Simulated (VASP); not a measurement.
# AlAs: excitons from the Bethe-Salpeter equation, part 3 of 4

Wanted: the lowest vertical excitons of AlAs and its absorption. The cell is of the zinc-blende type, one of the forms listed for this formula. The start is a cell from a database of measured crystal structures.

VASP 6.6.1, plane waves and PAW; the level of theory is named at each step.

So far. Step 3 (Empty bands): WAVECAR now holds 104 bands for 8 electrons. Its independent-particle dielectric tensor has xx, yy, zz = 10.9, 10.9, 10.9 on this mesh, which isn't tested for convergence in mesh or bands and lacks local fields. Step 4 (G0W0): GW takes the gap from 1.340 to 1.913 eV. Spin-orbit coupling is left out. The value holds for 104 bands, ENCUTGW = 100 eV and this mesh, and isn't shown to be converged in them.

### 5. BSE, Tamm-Dancoff

This step: BSE on G0W0 on LDA; plane waves and PAW (As_GW, Al_GW) (VASP 6.6.1).

The Bethe-Salpeter equation adds the screened attraction of electron and hole to the quasiparticle pairs; ANTIRES = 0 leaves out the coupling to antiresonant pairs.

Input file INCAR:

```
SYSTEM = AlAs
PREC = Accurate
ENCUT = 300
ISMEAR = 0
SIGMA = 0.01
LREAL = .FALSE.
GGA = CA
NBANDS = 104
ALGO = BSE
NBANDSO = 4
NBANDSV = 2
OMEGAMAX = 25
NEDOS = 1000
CSHIFT = 0.1
PRECFOCK = Fast
LWAVE = .FALSE.
LCHARG = .FALSE.
ENCUTGW = 100
ANTIRES = 0
```

Input file POSCAR:

```
AlAs
1.0
    0.0000000000      2.8304000000      2.8304000000
    2.8304000000      0.0000000000      2.8304000000
    2.8304000000      2.8304000000      0.0000000000
As Al
1 1
Direct
    0.7500000000      0.7500000000      0.7500000000
    0.0000000000      0.0000000000      0.0000000000
```

Input file KPOINTS:

```
Automatic mesh
0
Gamma
8 8 8
0 0 0
```

PAW data sets: As_GW and Al_GW (LDA family, release 64).

Command:

```bash
mpirun -np 8 vasp_std
```

The program printed:

```text
[banner, memory and clock lines left out]
running    8 mpi-ranks, on    1 nodes
 distrk:  each k-point on    8 cores,    1 groups
 distr:  one band on    1 cores,    8 groups

 POSCAR found type information on POSCAR AsAl
 POSCAR found :  2 types and       2 ions
|                                                                             |
|           W    W    AA    RRRRR   N    N  II  N    N   GGGG   !!!           |
|           W    W   A  A   R    R  NN   N  II  NN   N  G    G  !!!           |
|           W    W  A    A  R    R  N N  N  II  N N  N  G       !!!           |
|           W WW W  AAAAAA  RRRRR   N  N N  II  N  N N  G  GGG   !            |
|           WW  WW  A    A  R   R   N   NN  II  N   NN  G    G                |
|           W    W  A    A  R    R  N    N  II  N    N   GGGG   !!!           |
|                                                                             |
|     For optimal performance we recommend to set                             |
|       NCORE = 2 up to number-of-cores-per-socket                            |
|     NCORE specifies how many cores store one orbital (NPAR=cpu/NCORE).      |
|     This setting can greatly improve the performance of VASP for DFT.       |
|     The default, NCORE=1 might be grossly inefficient on modern             |
|     multi-core architectures or massively parallel machines. Do your        |
|     Unfortunately you need to use the default for GW and RPA                |
|     calculations (for HF NCORE is supported but not extensively tested      |
|     yet).                                                                   |
|                                                                             |

|                                                                             |
|           W    W    AA    RRRRR   N    N  II  N    N   GGGG   !!!           |
|           W    W   A  A   R    R  NN   N  II  NN   N  G    G  !!!           |
|           W    W  A    A  R    R  N N  N  II  N N  N  G       !!!           |
|           W WW W  AAAAAA  RRRRR   N  N N  II  N  N N  G  GGG   !            |
|           WW  WW  A    A  R   R   N   NN  II  N   NN  G    G                |
|           W    W  A    A  R    R  N    N  II  N    N   GGGG   !!!           |
|                                                                             |
|     The default for ENCUTGWSOFT is different in this version of VASP.       |
|     please manually set ENCUTGWSOFT =100 in the INCAR file.                 |
|                                                                             |

 LDA part: xc-table for (Slater(with rela. corr.)+CA(PZ))
 , standard interpolation
 found WAVECAR, reading the header
 POSCAR, INCAR and KPOINTS ok, starting setup
 FFT: planning ... GRIDC
 FFT: planning ... GRID_SOFT
 FFT: planning ... GRID
 reading WAVECAR
 the WAVECAR file was read successfully
 initial charge from wavefunction
 available memory per node:     37.00 GB, setting MAXMEM to     37887

 The Fermi energy was updated, please check that it is located mid-gap
 values below the HOMO (VB) or above the LUMO (CB) will cause erroneous energies
 E-fermi :   4.0470

 the WAVEDER file was read successfully
 responsefunction array rank=     120

 min. memory requirement per mpi rank    173.1 MB, per node   1384.6 MB

 Doing            0  frequencies on each core in blocks of            0
 Found all WFULLXXXX.tmp files
 reading now WFULL0001.tmp
 reading now WFULL0002.tmp
 reading now WFULL0003.tmp
 reading now WFULL0004.tmp
 reading now WFULL0005.tmp
 reading now WFULL0006.tmp
 reading now WFULL0007.tmp
 reading now WFULL0008.tmp
 reading now WFULL0009.tmp
 reading now WFULL0010.tmp
 reading now WFULL0011.tmp
 reading now WFULL0012.tmp
 reading now WFULL0013.tmp
 reading now WFULL0014.tmp
 reading now WFULL0015.tmp
 reading now WFULL0016.tmp
 reading now WFULL0017.tmp
 reading now WFULL0018.tmp
 reading now WFULL0019.tmp
 reading now WFULL0020.tmp
 reading now WFULL0021.tmp
 reading now WFULL0022.tmp
 reading now WFULL0023.tmp
 reading now WFULL0024.tmp
 reading now WFULL0025.tmp
 reading now WFULL0026.tmp
 reading now WFULL0027.tmp
 reading now WFULL0028.tmp
 reading now WFULL0029.tmp
 parallelization over k-points
 Using distributed matrix
 Using distributed eigensolver
 allocating two-electron 4 orbital integral table    4    2    4    2
 BSE setting up matrix
 available memory per node:     36.74 GB, setting MAXMEM to     37626
 Calculate matrix elements of the BSE Hamiltonian:
 Workload is divided into blocks of two-electron 4 orbital integrals computed in
  parallel.
 Each block/integral has dimensions  of (   4,   2,   4,   2) orbitals
 Total number of blocks/integrals:               131328
 Number of spins:                                     1
 Number of kpoints:                                 512
 Spin channel:                                        1
  Number of blocks of unoccupied bands:               1
  Number of blocks of occupied bands:                 1
 Number of rows/columns of blocks:                  512

                                                        Time (sec)
               Integrals                 Ranks       Real         CPU
  [         1 -       4096/    131328]     8         0.53        0.00
  [      4097 -       8192/    131328]     8         1.06        0.00
  [      8193 -      12288/    131328]     8         1.61        0.00
  [     12289 -      16384/    131328]     8         2.14        0.00
  [     16385 -      20480/    131328]     8         2.67        0.00
  [     20481 -      24576/    131328]     8         3.22        0.00
  [     24577 -      28672/    131328]     8         3.75        0.00
  [     28673 -      32768/    131328]     8         4.28        0.00
  [     32769 -      36864/    131328]     8         4.81        0.00
  [     36865 -      40960/    131328]     8         5.35        0.00
  [     40961 -      45056/    131328]     8         5.88        0.00
  [     45057 -      49152/    131328]     8         6.41        0.00
  [     49153 -      53248/    131328]     8         6.94        0.00
  [     53249 -      57344/    131328]     8         7.48        0.00
  [     57345 -      61440/    131328]     8         8.01        0.00
  [     61441 -      65536/    131328]     8         8.55        0.00
  [     65537 -      69632/    131328]     8         9.08        0.00
  [     69633 -      73728/    131328]     8         9.61        0.00
  [     73729 -      77824/    131328]     8        10.15        0.00
  [     77825 -      81920/    131328]     8        10.68        0.00
  [     81921 -      86016/    131328]     8        11.22        0.00
  [     86017 -      90112/    131328]     8        11.75        0.00
  [     90113 -      94208/    131328]     8        12.28        0.00
  [     94209 -      98304/    131328]     8        12.81        0.00
  [     98305 -     102400/    131328]     8        13.35        0.00
  [    102401 -     106496/    131328]     8        13.89        0.00
  [    106497 -     110592/    131328]     8        14.42        0.00
  [    110593 -     114688/    131328]     8        14.96        0.00
  [    114689 -     118784/    131328]     8        15.49        0.00
  [    118785 -     122880/    131328]     8        16.04        0.00
  [    122881 -     126976/    131328]     8        16.58        0.00
  [    126977 -     131072/    131328]     8        17.11        0.00
  [    131073 -     131328/    131328]     8        17.18        0.00

 BSE redistributing all elements
 BSE diagonalizing matrix PDSYEVX_ZHEEVX_DESC
 BSE calculating oscillator strength
```

The job ended after 24 s (8 MPI ranks of Intel Xeon 6975P-C (Granite Rapids), shared host; peak memory 3.2 GiB; 3.1 min of CPU time).

From OUTCAR (step 5):

```text
   NELECT =       8.0000    total number of electrons

 E-fermi :   4.0470

[... 8 parts as in an earlier step ...]

[... 2 further parts left out ...]
```

Numbers from this step:

```yaml
lowest_excitation: 2.764 eV
```

The imaginary dielectric function, xx has structure finer than the step of the table below, so its rows give means over 0.5 eV, whole bins alone (the curve runs from 0 to 25 eV). Peaks (eV: height): 3.55: 37.7, 4.30: 44.3, 5.93: 11.1.

From 4 filled and 2 empty bands alone, without any pair above OMEGAMAX = 25 eV, so strength is missing wherever others contribute; lines are broadened by CSHIFT, which also makes the tail under the first line. The imaginary dielectric function, xx by photon energy; means over each step:

```tsv
photon energy (eV)	imaginary dielectric function, xx
0.5	0.0491
1.0	0.110
1.5	0.202
2.0	0.394
2.5	1.70
3.0	3.42
3.5	20.1
4.0	17.6
4.5	31.0
5.0	7.67
5.5	7.20
6.0	8.72
6.5	4.81
7.0	2.60
7.5	1.59
8.0	1.25
8.5	0.766
9.0	0.874
9.5	0.360
10.0	0.211
10.5	0.155
11.0	0.172
11.5	0.0634
12.0	0.0587
12.5	0.0567
13.0	0.0791
13.5	0.137
14.0	0.0977
14.5	0.109
15.0	0.0875
15.5	0.0968
16.0	0.0642
16.5	0.0343
17.0	0.0138
17.5	0.00948
18.0	0.00805
18.5	0.00709
19.0	0.00636
19.5	0.00575
20.0	0.00524
20.5	0.00477
21.0	0.00438
```

Some of the lowest 40 states alone, with states under 2.5 meV apart joined, scaled to the strongest line shown. Exciton lines, with heights relative to the strongest:

```tsv
position (eV)	lines merged	oscillator strength
2.764	3	13
3.533	3	100
3.551	3	0.0
3.554	2	0.0
3.589	3	12
```

The lowest excitation lies at 2.764 eV, -153 meV against the direct gap of these orbitals, a distance that this coarse mesh makes far too large. Peak heights aren't converged with the mesh, least of all at the onset.

### 6. Without the electron-hole attraction

This step: BSE on G0W0 on LDA, without the electron-hole attraction; plane waves and PAW (As_GW, Al_GW) (VASP 6.6.1).

LADDER = .FALSE. removes the attraction and keeps the local fields, which shows what the attraction does.

Changes to INCAR since step 5:

```diff
@@ -19 +19,2 @@
 ANTIRES = 0
+LADDER = .FALSE.
```

POSCAR is that of step 5.

KPOINTS is that of step 5.

Command:

```bash
mpirun -np 8 vasp_std
```

The program printed:

```text
[banner, memory and clock lines left out]
 LDA part: xc-table for (Slater(with rela. corr.)+CA(PZ))
 , standard interpolation
 found WAVECAR, reading the header
 POSCAR, INCAR and KPOINTS ok, starting setup
 FFT: planning ... GRIDC
 FFT: planning ... GRID_SOFT
 FFT: planning ... GRID
 reading WAVECAR
 the WAVECAR file was read successfully
 initial charge from wavefunction
 available memory per node:     36.99 GB, setting MAXMEM to     37878

 Doing            0  frequencies on each core in blocks of            0
 parallelization over k-points
 Using distributed matrix
 Using distributed eigensolver
 allocating two-electron 4 orbital integral table    4    2    4    2
 BSE setting up matrix
 available memory per node:     36.83 GB, setting MAXMEM to     37714
 Calculate matrix elements of the BSE Hamiltonian:
 Workload is divided into blocks of two-electron 4 orbital integrals computed in
  parallel.
 Each block/integral has dimensions  of (   4,   2,   4,   2) orbitals
 Total number of blocks/integrals:               131328
 Number of spins:                                     1
 Number of kpoints:                                 512
 Spin channel:                                        1
  Number of blocks of unoccupied bands:               1
  Number of blocks of occupied bands:                 1
 Number of rows/columns of blocks:                  512

                                                        Time (sec)
               Integrals                 Ranks       Real         CPU
  [         1 -       4096/    131328]     8         0.29        0.00
  [      4097 -       8192/    131328]     8         0.57        0.00
  [      8193 -      12288/    131328]     8         0.85        0.00
  [     12289 -      16384/    131328]     8         1.13        0.00
  [     16385 -      20480/    131328]     8         1.43        0.00
  [     20481 -      24576/    131328]     8         1.71        0.00
  [     24577 -      28672/    131328]     8         1.99        0.00
  [     28673 -      32768/    131328]     8         2.27        0.00
  [     32769 -      36864/    131328]     8         2.55        0.00
  [     36865 -      40960/    131328]     8         2.83        0.00
  [     40961 -      45056/    131328]     8         3.13        0.00
  [     45057 -      49152/    131328]     8         3.41        0.00
  [     49153 -      53248/    131328]     8         3.69        0.00
  [     53249 -      57344/    131328]     8         3.97        0.00
  [     57345 -      61440/    131328]     8         4.26        0.00
  [     61441 -      65536/    131328]     8         4.54        0.00
  [     65537 -      69632/    131328]     8         4.82        0.00
  [     69633 -      73728/    131328]     8         5.10        0.00
  [     73729 -      77824/    131328]     8         5.38        0.00
  [     77825 -      81920/    131328]     8         5.67        0.00
  [     81921 -      86016/    131328]     8         5.95        0.00
  [     86017 -      90112/    131328]     8         6.23        0.00
  [     90113 -      94208/    131328]     8         6.51        0.00
  [     94209 -      98304/    131328]     8         6.79        0.00
  [     98305 -     102400/    131328]     8         7.08        0.00
  [    102401 -     106496/    131328]     8         7.36        0.00
  [    106497 -     110592/    131328]     8         7.64        0.00
  [    110593 -     114688/    131328]     8         7.92        0.00
  [    114689 -     118784/    131328]     8         8.20        0.00
  [    118785 -     122880/    131328]     8         8.49        0.00
  [    122881 -     126976/    131328]     8         8.77        0.00
  [    126977 -     131072/    131328]     8         9.05        0.00
  [    131073 -     131328/    131328]     8         9.09        0.00

[... 7 parts as in an earlier step ...]
```

The job ended after 15 s (8 MPI ranks; peak memory 2.8 GiB).

OUTCAR, selected parts (step 6):

```text
   NELECT =       8.0000    total number of electrons

 E-fermi :   4.0470

[... 8 parts as in an earlier step ...]

[... 2 further parts left out ...]
```

Numbers from this step:

* lowest excitation: 2.919 eV

The imaginary dielectric function, xx has structure finer than the step of the table below, so its rows give means over 0.5 eV, whole bins alone (the curve runs from 0 to 25 eV). Peaks (eV: height): 3.80: 18.7, 4.93: 36.6, 6.56: 16.7.

From 4 filled and 2 empty bands alone, without any pair above OMEGAMAX = 25 eV, so strength is missing wherever others contribute; lines are broadened by CSHIFT, which also makes the tail under the first line. The imaginary dielectric function, xx by photon energy; means over each step:

```tsv
photon energy (eV)	imaginary dielectric function, xx
0.5	0.0304
1.0	0.0661
1.5	0.116
2.0	0.203
2.5	0.507
3.0	1.87
3.5	4.97
4.0	9.45
4.5	16.1
5.0	25.3
5.5	7.98
6.0	11.9
6.5	13.0
7.0	7.51
7.5	3.45
8.0	2.56
8.5	1.50
9.0	1.63
9.5	1.30
10.0	0.690
10.5	0.253
11.0	0.449
11.5	0.126
12.0	0.0969
12.5	0.0661
13.0	0.0527
13.5	0.104
14.0	0.0962
14.5	0.121
15.0	0.105
15.5	0.112
16.0	0.152
16.5	0.104
17.0	0.0404
17.5	0.0148
18.0	0.0112
18.5	0.00947
19.0	0.00831
19.5	0.00741
20.0	0.00669
20.5	0.00607
21.0	0.00554
21.5	0.00507
22.0	0.00466
22.5	0.00432
23.0	0.00399
23.5	0.00372
24.0	0.00346
```

The lowest excitation lies at 2.919 eV, +155 meV against the Tamm-Dancoff singlet. Peak heights aren't converged with the mesh, least of all at the onset.

### 7. Triplet excitons

This step: BSE on G0W0 on LDA, triplet excitons; plane waves and PAW (As_GW, Al_GW) (VASP 6.6.1).

Without the local-field term (LHARTREE = .FALSE.), which is the exchange between electron and hole, the same equation gives the triplet excitons, which light can't excite.

Changes to INCAR since step 6:

```diff
@@ -19,2 +19,2 @@
 ANTIRES = 0
-LADDER = .FALSE.
+LHARTREE = .FALSE.
```

POSCAR is that of step 6.

KPOINTS is that of step 6.

Command:

```bash
mpirun -np 8 vasp_std
```

The program printed:

```text
[banner, memory and clock lines left out]
 LDA part: xc-table for (Slater(with rela. corr.)+CA(PZ))
 , standard interpolation
 found WAVECAR, reading the header
 POSCAR, INCAR and KPOINTS ok, starting setup
 FFT: planning ... GRIDC
 FFT: planning ... GRID_SOFT
 FFT: planning ... GRID
 reading WAVECAR
 the WAVECAR file was read successfully
 initial charge from wavefunction
 available memory per node:     36.98 GB, setting MAXMEM to     37865

 Doing            0  frequencies on each core in blocks of            0
 Found all WFULLXXXX.tmp files
 reading now WFULL0001.tmp
 reading now WFULL0002.tmp
 reading now WFULL0003.tmp
 reading now WFULL0004.tmp
 reading now WFULL0005.tmp
 reading now WFULL0006.tmp
 reading now WFULL0007.tmp
 reading now WFULL0008.tmp
 reading now WFULL0009.tmp
 reading now WFULL0010.tmp
 reading now WFULL0011.tmp
 reading now WFULL0012.tmp
 reading now WFULL0013.tmp
 reading now WFULL0014.tmp
 reading now WFULL0015.tmp
 reading now WFULL0016.tmp
 reading now WFULL0017.tmp
 reading now WFULL0018.tmp
 reading now WFULL0019.tmp
 reading now WFULL0020.tmp
 reading now WFULL0021.tmp
 reading now WFULL0022.tmp
 reading now WFULL0023.tmp
 reading now WFULL0024.tmp
 reading now WFULL0025.tmp
 reading now WFULL0026.tmp
 reading now WFULL0027.tmp
 reading now WFULL0028.tmp
 reading now WFULL0029.tmp
 parallelization over k-points
 Using distributed matrix
 Using distributed eigensolver
 allocating two-electron 4 orbital integral table    4    2    4    2
 BSE setting up matrix
 available memory per node:     36.74 GB, setting MAXMEM to     37622
 Calculate matrix elements of the BSE Hamiltonian:
 Workload is divided into blocks of two-electron 4 orbital integrals computed in
  parallel.
 Each block/integral has dimensions  of (   4,   2,   4,   2) orbitals
 Total number of blocks/integrals:               131328
 Number of spins:                                     1
 Number of kpoints:                                 512
 Spin channel:                                        1
  Number of blocks of unoccupied bands:               1
  Number of blocks of occupied bands:                 1
 Number of rows/columns of blocks:                  512

                                                        Time (sec)
               Integrals                 Ranks       Real         CPU
  [         1 -       4096/    131328]     8         0.30        0.00
  [      4097 -       8192/    131328]     8         0.60        0.00
  [      8193 -      12288/    131328]     8         0.90        0.00
  [     12289 -      16384/    131328]     8         1.20        0.00
  [     16385 -      20480/    131328]     8         1.52        0.00
  [     20481 -      24576/    131328]     8         1.82        0.00
  [     24577 -      28672/    131328]     8         2.12        0.00
  [     28673 -      32768/    131328]     8         2.42        0.00
  [     32769 -      36864/    131328]     8         2.73        0.00
  [     36865 -      40960/    131328]     8         3.03        0.00
  [     40961 -      45056/    131328]     8         3.35        0.00
  [     45057 -      49152/    131328]     8         3.66        0.00
  [     49153 -      53248/    131328]     8         3.96        0.00
  [     53249 -      57344/    131328]     8         4.27        0.00
  [     57345 -      61440/    131328]     8         4.58        0.00
  [     61441 -      65536/    131328]     8         4.88        0.00
  [     65537 -      69632/    131328]     8         5.19        0.00
  [     69633 -      73728/    131328]     8         5.50        0.00
  [     73729 -      77824/    131328]     8         5.80        0.00
  [     77825 -      81920/    131328]     8         6.11        0.00
  [     81921 -      86016/    131328]     8         6.42        0.00
  [     86017 -      90112/    131328]     8         6.72        0.00
  [     90113 -      94208/    131328]     8         7.03        0.00
  [     94209 -      98304/    131328]     8         7.33        0.00
  [     98305 -     102400/    131328]     8         7.64        0.00
  [    102401 -     106496/    131328]     8         7.95        0.00
  [    106497 -     110592/    131328]     8         8.26        0.00
  [    110593 -     114688/    131328]     8         8.56        0.00
  [    114689 -     118784/    131328]     8         8.87        0.00
  [    118785 -     122880/    131328]     8         9.18        0.00
  [    122881 -     126976/    131328]     8         9.48        0.00
  [    126977 -     131072/    131328]     8         9.79        0.00
  [    131073 -     131328/    131328]     8         9.83        0.00

[... 7 parts as in an earlier step ...]
```

Run time: 17 s. Hardware: 8 MPI ranks; peak memory 3.2 GiB.

From OUTCAR (step 7):

```text
   NELECT =       8.0000    total number of electrons

 E-fermi :   4.0470

[... 8 parts as in an earlier step ...]

[... 2 further parts left out ...]
```

This step gave:

- lowest excitation: 2.760 eV

The lowest excitation lies at 2.760 eV, -4 meV against the Tamm-Dancoff singlet.

(Part 3 of 4 ends here.)

[Lines on the potential files, build, host, timing and source positions are cut from VASP's logs without a mark.]

[Logs are printed without paths, hosts, clocks, repeated set-up lines and the standing remarks that a program may print on its own settings, such as how far it seeks lower states.]

[Hosts, paths, dates, database ids (printed as entryN), source tags and the programs' standing remarks are cut or masked in the printed files.]

[Pressures printed for these runs are not shown converged in the cutoff: they can be off by several GPa and have the wrong sign.]

[In band tables of VASP the shares of atoms and orbitals are scaled to a sum of 1 inside the atoms' spheres.]
